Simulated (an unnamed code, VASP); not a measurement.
# SnBi2Te4: VASP beside the unnamed code

One calculation is typed for both programs; each brings its own data sets and cutoff. How far apart do they land?

Method: plane waves, with VASP 6.6.1 beside it; single point at PBEsol, single point at LDA and single point at PBEsol, spin-orbit coupling, in the unnamed code.

### Step 1. Starting point

The cell holds 7 atoms: 4 Te, 2 Bi and 1 Sn. Cell: a = 4.439 Å, b = 4.439 Å, c = 35.222 Å, α = 90.0°, β = 90.0°, γ = 120.0°. It derives from SnBi2Te4. As first built, before any earlier steps moved the atoms: kind sheets cut from a layered crystal; sheets 1. Vacuum lies along c.

As a file:

```cif
data_structure
_symmetry_space_group_name_H-M 'P 1'
_symmetry_Int_Tables_number 1
_cell_length_a 4.4391
_cell_length_b 4.4391
_cell_length_c 35.2217
_cell_angle_alpha 90.000
_cell_angle_beta 90.000
_cell_angle_gamma 120.000
_cell_volume 601.07
loop_
_atom_site_label
_atom_site_type_symbol
_atom_site_fract_x
_atom_site_fract_y
_atom_site_fract_z
_atom_site_occupancy
Te1 Te 0.66667 0.33333 0.65930 1
Te2 Te 0.33333 0.66667 0.55279 1
Te3 Te 0.00000 0.00000 0.44721 1
Te4 Te 0.66667 0.33333 0.34070 1
Bi5 Bi 0.00000 0.00000 0.61122 1
Bi6 Bi 0.33333 0.66667 0.38878 1
Sn7 Sn 0.66667 0.33333 0.50000 1
```

### Step 2. The unnamed code: single point, PBEsol

The unnamed code runs on its default PAW (the set named soft_2) files.

With cell and atoms fixed, the geometry can't cause a difference; cores, projectors, grids and the points listed under the comparison can.

The input, input.yaml:

```yaml
crystal:
  lattice:
    - [4.439067341, 0.0, 0.0]
    - [-2.219533671, 3.844345087, 0.0]
    - [0.0, 0.0, 35.2217464403]
  atoms:
    - { symbol: Te, position: [0.666666667, 0.333333333, 0.6593013915] }
    - { symbol: Te, position: [0.333333333, 0.666666667, 0.5527903638] }
    - { symbol: Te, position: [0.0, 0.0, 0.4472096362] }
    - { symbol: Te, position: [0.666666667, 0.333333333, 0.3406986085] }
    - { symbol: Bi, position: [0.0, 0.0, 0.6112177282] }
    - { symbol: Bi, position: [0.333333333, 0.666666667, 0.3887822718] }
    - { symbol: Sn, position: [0.666666667, 0.333333333, 0.5] }
hamiltonian:
  xc: pbesol
  pseudopotentials: { kind: paw }
kpoints:
  mp_grid: { grid: [9, 9, 1] }
scf:
  occupations: { method: gaussian, width: 0.05 }
  n_extra_bands: 5
efield:
  axis: 3
  dipole_correction: true
  ramp_width: 0.04
output:
  forces: true
  eigenvalues: true
  write_density: true
  write_potential: true
  elf: true
  volumetric_format: npy
```

The run is started by

```sh
> dft run input.yaml --threads 4 --pin off --max-ram 9216MiB --backend cpu --events-out ev --progress --plain --runs-dir out
```

Numbers of over 12 decimals in the logs are rounded to 6 here.

Output:

```text
scf.n_extra_bands = 5 over 54 filled bands (N_el = 108.0): the run solves 59 bands
Engine: dft, aarch64-unknown-linux-gnu
Pseudopotentials: kind: paw
Pseudopotential: Te, paw, valence charge 16, recommended cutoff 420 eV (normal), Te.paw
Pseudopotential: Bi, paw, valence charge 15, recommended cutoff 420 eV (normal), Bi.paw
Pseudopotential: Sn, paw, valence charge 14, recommended cutoff 420 eV (normal), Sn.paw
Functional definition: PBEsol
  exchange = pbesol_x
  correlation = pbesol_c
Crystal: 7 atoms, lattice volume = 601.070 Å³
Basis set: ecut = 420 eV, 11823 PW (Γ), exchange–correlation on 60×60×480 points (8 copies of the dense FFT grid, shifted against one another)
Bands: 59, of which v1, the nominal top of the filled ones, is band 54 counted from 1 (53 counted from 0)
Symmetry: 6 space group operations
k-points: 12 of 81 (time reversal used)
Non-local potential: Te, projectors of the file, l = 0: 2, l = 1: 2, l = 2: 2, l = 3: 2
Non-local potential: Bi, projectors of the file, l = 0: 2, l = 1: 2, l = 2: 2, l = 3: 2
Non-local potential: Sn, projectors of the file, l = 0: 2, l = 1: 2, l = 2: 2, l = 3: 2
PAW form: soft (Blöchl's): semilocal exchange-correlation on the pseudo side does not see the compensation charge
PAW frozen core: Te, regenerated for the run's functional, and the local potential with it (the file was generated under x = pbe(κ = 0.804, μ = 0.219515), c = pbe(β = 0.066725))
PAW frozen core: Bi, regenerated for the run's functional, and the local potential with it (the file was generated under x = pbe(κ = 0.804, μ = 0.219515), c = pbe(β = 0.066725))
PAW frozen core: Sn, regenerated for the run's functional, and the local potential with it (the file was generated under x = pbe(κ = 0.804, μ = 0.219515), c = pbe(β = 0.066725))
PAW one-centre angular grid: Te, 590 points (default); XC on 64 Gauss nodes
PAW one-centre angular grid: Bi, 590 points (default); XC on 64 Gauss nodes
PAW one-centre angular grid: Sn, 590 points (default); XC on 64 Gauss nodes
Initial density: superposition of atomic densities (neutral atoms: chi_scale 0, normalization atom), corrected by the library's trained network
Initial wavefunctions: pseudopotential atomic-orbital guess
Functional: x = pbesol(κ = 0.804, μ = 0.123457), c = pbesol(β = 0.046)
SCF iter   1: F=—  HF=-58041.299829 eV  |F-HF|=—  |Δ(HF+E_count)|=         —  Δρ=1.67e-3  dr2=9.00e-2  ethr=1.77e-3  p=0.000 e·Å  D=4.57e-14 V/Å  ΔV_dip=-0.00 eV  dr2_dipole=6.63e-8  V_vac-E_F(+/−)=4.73/4.73 eV  ⟨swp⟩=10.0  Hψ=3367  notcnv=0
efield: sawtooth ramp at fractional position 0.9800 (placed from the atoms, in the widest stretch of the axis that holds none; the zero of the levels goes with the place), width 0.0400; the density the first Hamiltonian is built on has a dipole p = 0.000 e·Å; the dipole correction subtracts the counter field D = 4.57e-14 V/Å, which shifts the + side's vacuum level by -0.00 eV against the − side's; the planar-averaged density in the ramp window peaks in size at 8.3e-7 e/Å³
preconditioner: auto → Resta (q_TF=auto, 2.049 Å⁻¹)  ε∞=2.8  [insulator: Δε(μ)=0.647 eV  Ē_g=6.895 eV  σ=0.050 eV  W_gap=1.00  n_scr=100 (ndim 8)  ℏωp=9.3 eV  f_vac=0.586  D(μ)=0.00/eV (n_scr^D=0)  ε∞_Penn≈2.8  vacuum switching on, ρ_ref=3.4e-3 e/Å³]
SCF iter   2: F=—  HF=-58041.304554 eV  |F-HF|=—  |Δ(HF+E_count)|=   4.72e-3  Δρ=1.36e-3  dr2=2.14e-1  ethr=8.33e-5  p=-0.000 e·Å  D=-3.53e-5 V/Å  ΔV_dip=0.00 eV  dr2_dipole=1.90e-6  V_vac-E_F(+/−)=4.97/4.97 eV  ⟨swp⟩=2.8  Hψ=1045  notcnv=0  defer=12
SCF iter   3: F=—  HF=-58041.290613 eV  |F-HF|=—  |Δ(HF+E_count)|=   1.39e-2  Δρ=5.74e-4  dr2=1.21e-2  ethr=8.33e-5  p=0.000 e·Å  D=4.98e-5 V/Å  ΔV_dip=-0.00 eV  dr2_dipole=3.35e-6  V_vac-E_F(+/−)=4.79/4.79 eV  ⟨swp⟩=2.4  Hψ=857  notcnv=0  defer=12
SCF iter   4: F=—  HF=-58041.290355 eV  |F-HF|=—  |Δ(HF+E_count)|=   2.58e-4  Δρ=1.86e-4  dr2=5.05e-4  ethr=1.12e-5  p=-0.001 e·Å  D=-2.27e-4 V/Å  ΔV_dip=0.01 eV  dr2_dipole=6.89e-5  V_vac-E_F(+/−)=4.83/4.82 eV  ⟨swp⟩=1.8  Hψ=782  notcnv=0  defer=12
SCF iter   5: F=—  HF=-58041.290941 eV  |F-HF|=—  |Δ(HF+E_count)|=   5.86e-4  Δρ=1.83e-4  dr2=8.97e-3  ethr=4.67e-7  p=0.006 e·Å  D=1.82e-3 V/Å  ΔV_dip=-0.06 eV  dr2_dipole=4.56e-3  V_vac-E_F(+/−)=4.79/4.86 eV  ⟨swp⟩=2.3  Hψ=1019  notcnv=0  defer=12
SCF iter   6: F=—  HF=-58041.290486 eV  |F-HF|=—  |Δ(HF+E_count)|=   4.55e-4  Δρ=4.49e-5  dr2=1.42e-4  ethr=4.67e-7  p=-0.001 e·Å  D=-2.12e-4 V/Å  ΔV_dip=0.01 eV  dr2_dipole=6.35e-5  V_vac-E_F(+/−)=4.83/4.82 eV  ⟨swp⟩=2.0  Hψ=822  notcnv=0  defer=12
SCF iter   7: F=—  HF=-58041.290477 eV  |F-HF|=—  |Δ(HF+E_count)|=   9.43e-6  Δρ=1.33e-5  dr2=3.91e-6  ethr=1.32e-7  p=-0.000 e·Å  D=-3.23e-5 V/Å  ΔV_dip=0.00 eV  dr2_dipole=1.25e-6  V_vac-E_F(+/−)=4.82/4.82 eV  ⟨swp⟩=1.0  Hψ=696  notcnv=0  defer=12
SCF iter   8: F=—  HF=-58041.290662 eV  |F-HF|=—  |Δ(HF+E_count)|=   1.85e-4  Δρ=6.19e-6  dr2=1.54e-6  ethr=3.62e-9  p=0.000 e·Å  D=1.28e-5 V/Å  ΔV_dip=-0.00 eV  dr2_dipole=2.60e-8  V_vac-E_F(+/−)=4.82/4.82 eV  ⟨swp⟩=2.4  Hψ=1121  notcnv=0  defer=12
SCF iter   9: F=—  HF=-58041.290662 eV  |F-HF|=—  |Δ(HF+E_count)|=   1.74e-8  Δρ=3.07e-6  dr2=2.97e-7  ethr=1.42e-9  p=-0.000 e·Å  D=-5.12e-6 V/Å  ΔV_dip=0.00 eV  dr2_dipole=2.30e-9  V_vac-E_F(+/−)=4.82/4.82 eV  ⟨swp⟩=2.0  Hψ=820  notcnv=0  defer=12
SCF iter  10: F=-58041.290662 eV  HF=-58041.290662 eV  |F-HF|=1.17e-8  |Δ(HF+E_count)|=   2.60e-8  Δρ=1.07e-6  dr2=2.12e-8  ethr=9.26e-11  p=-0.000 e·Å  D=-1.21e-6 V/Å  ΔV_dip=0.00 eV  dr2_dipole=2.33e-10  V_vac-E_F(+/−)=4.82/4.82 eV  ⟨swp⟩=16.4  Hψ=5672  notcnv=0
SCF 1 converged in 10 iterations: F = -58041.290662 eV  dr2 = 2.12e-8
  greatest PAW one-centre occupation: 0.998 electrons in one spin orbital (limit 2), on the Te atom at site 0 (counted from 0), in its partial waves of l = 2
WARN: The output density's exchange-correlation potential varies sharply where the density is thin. Do not read a vacuum level from v_tot or v_xc, or from such a field of the output density. On a cell that repeats whose density bears no net charge and no dipole along the vacuum's axis use v_es (v_loc + v_h of the components); under efield.dipole_correction with no amplitude use v_es + v_field, which holds any externa [...]
SCF converged after 10 iterations
Free energy (F): -58041.290662 eV
Harris-Foulkes:  -58041.290662 eV  (|F-HF|=1.17e-8)
Internal energy: -58041.290662 eV  (E = F + TS)
E sigma→0 (E₀):  -58041.290662 eV
Fermi energy:    0.575822 eV
Dipole field:    D = 0.000011 V/Å  (p = 0.000035 e·Å, saw-weighted, corrected)
Work function:   Φ+ = 4.8215 eV   Φ− = 4.8219 eV
Levels:          The Fermi level and band energies are counted from a zero that moves with the ramp; work functions are not
--- Per-component energies (eV) ---
  E_band       = -2279.144910
  E_kinetic    = 1509.560353
  E_local      = -149423.499121  (includes V_loc(G=0)·N_el)
  E_nonlocal   = -135.924000
  E_hartree    = 74508.366178
  E_xc         = -1173.116466
  E_vxc        = -800.892113  (∫ρ·V_xc dr)
  E_paw        = -43419.259627  (= ΣΔE_a)
  E_vpaw       = -2445.107514  (= ΣTr[D̂ρ^β])
  E_aug_tail   = -0.001660  (compensation charges beyond the density's cutoff)
  E_efield     = 0.000000  (sawtooth field / dipole correction)
  E_vefield    = 0.000000  (∫n·V_field dr)
  E_ewald      = 60090.620075
  E_core_change = 1.963605  (= ΣΔE_core)
  E_smearing   = -0.000000  (= −TS)
  E_closure    = 0.000000  (closes the sum)
  Σ components = -58041.290662   (vs F -58041.290662, Δ=0.00e0)
--- Forces (eV/Å), atoms counted from 1 ---
  atom   1  Te     0.00000000    -0.00000000    -0.19896161
  atom   2  Te     0.00000000     0.00000000     0.04204629
  atom   3  Te     0.00000000    -0.00000000    -0.04202273
  atom   4  Te    -0.00000000     0.00000000     0.19893618
  atom   5  Bi    -0.00000000    -0.00000000     0.00580394
  atom   6  Bi     0.00000000     0.00000000    -0.00575216
  atom   7  Sn    -0.00000000    -0.00000000    -0.00004256
  max |Σ_I F_I| component: 7.36e-6 eV/Å
--- Band table (eV; the first three rows and the last of 12) ---
  k-point 0: bands = [... 50 lower, -0.6726, -0.5075, -0.5075, -0.1634, 0.9052, 1.4663, 1.4663, 1.8085, ... 1 higher]
  k-point 1: bands = [... 50 lower, -0.4628, -0.4232, -0.1800, 0.0811, 1.1869, 1.5986, 1.6373, 1.8310, ... 1 higher]
  k-point 2: bands = [... 50 lower, -0.9977, -0.4903, -0.4378, 0.1301, 1.4107, 1.9020, 1.9767, 2.3473, ... 1 higher]
  k-point 11: bands = [... 50 lower, -1.6641, -0.6732, -0.6732, 0.0054, 1.9925, 1.9925, 2.2969, 3.2292, ... 1 higher]
```

Wall time 14 s (4 threads of Arm Neoverse V2, shared host); peak memory 1.3 GiB.

(Part 1 of 3 ends here.)

[Lines on the potential files, build, host, timing and source positions are cut from VASP's logs without a mark.]

[Logs are printed without paths, hosts, clocks, repeated set-up lines and the standing remarks that a program may print on its own settings, such as how far it seeks lower states.]

[Hosts, paths, dates, database ids (printed as entryN), source tags and the programs' standing remarks are cut or masked in the printed files.]
